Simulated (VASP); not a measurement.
Method: PBE GGA with D3 dispersion (Becke-Johnson damping), VASP's PBE PAW potentials (set 64) (plane waves; VASP). For the first row: Numerical set-up: 520 eV cut-off, 9×9×9 Γ-centred mesh, first-order Methfessel-Paxton smearing of 0.10 eV, potentials Cs_sv.

| system | energy (eV/atom) |
|---|---|
| Cs (bcc) | -0.9422 |
| Cs atom | -0.1659 |

Atoms are spin-polarised in a large box without symmetry, with the spin fixed by Hund's rule, and may not be in the lowest state of each functional; no zero-point energy is added.

The cohesive energy of Cs is the energy of the free atom less that of the crystal per atom: -0.1659 − (-0.9422) = 0.776 eV/atom. Measured: 0.810 eV/atom at 0 K (as given by Daniel Mejia-Rodriguez et al., Physical Review B (2018), arXiv:1807.09216; static lattice: zero-point vibration energy added).

The solid is Cs in the bcc structure.
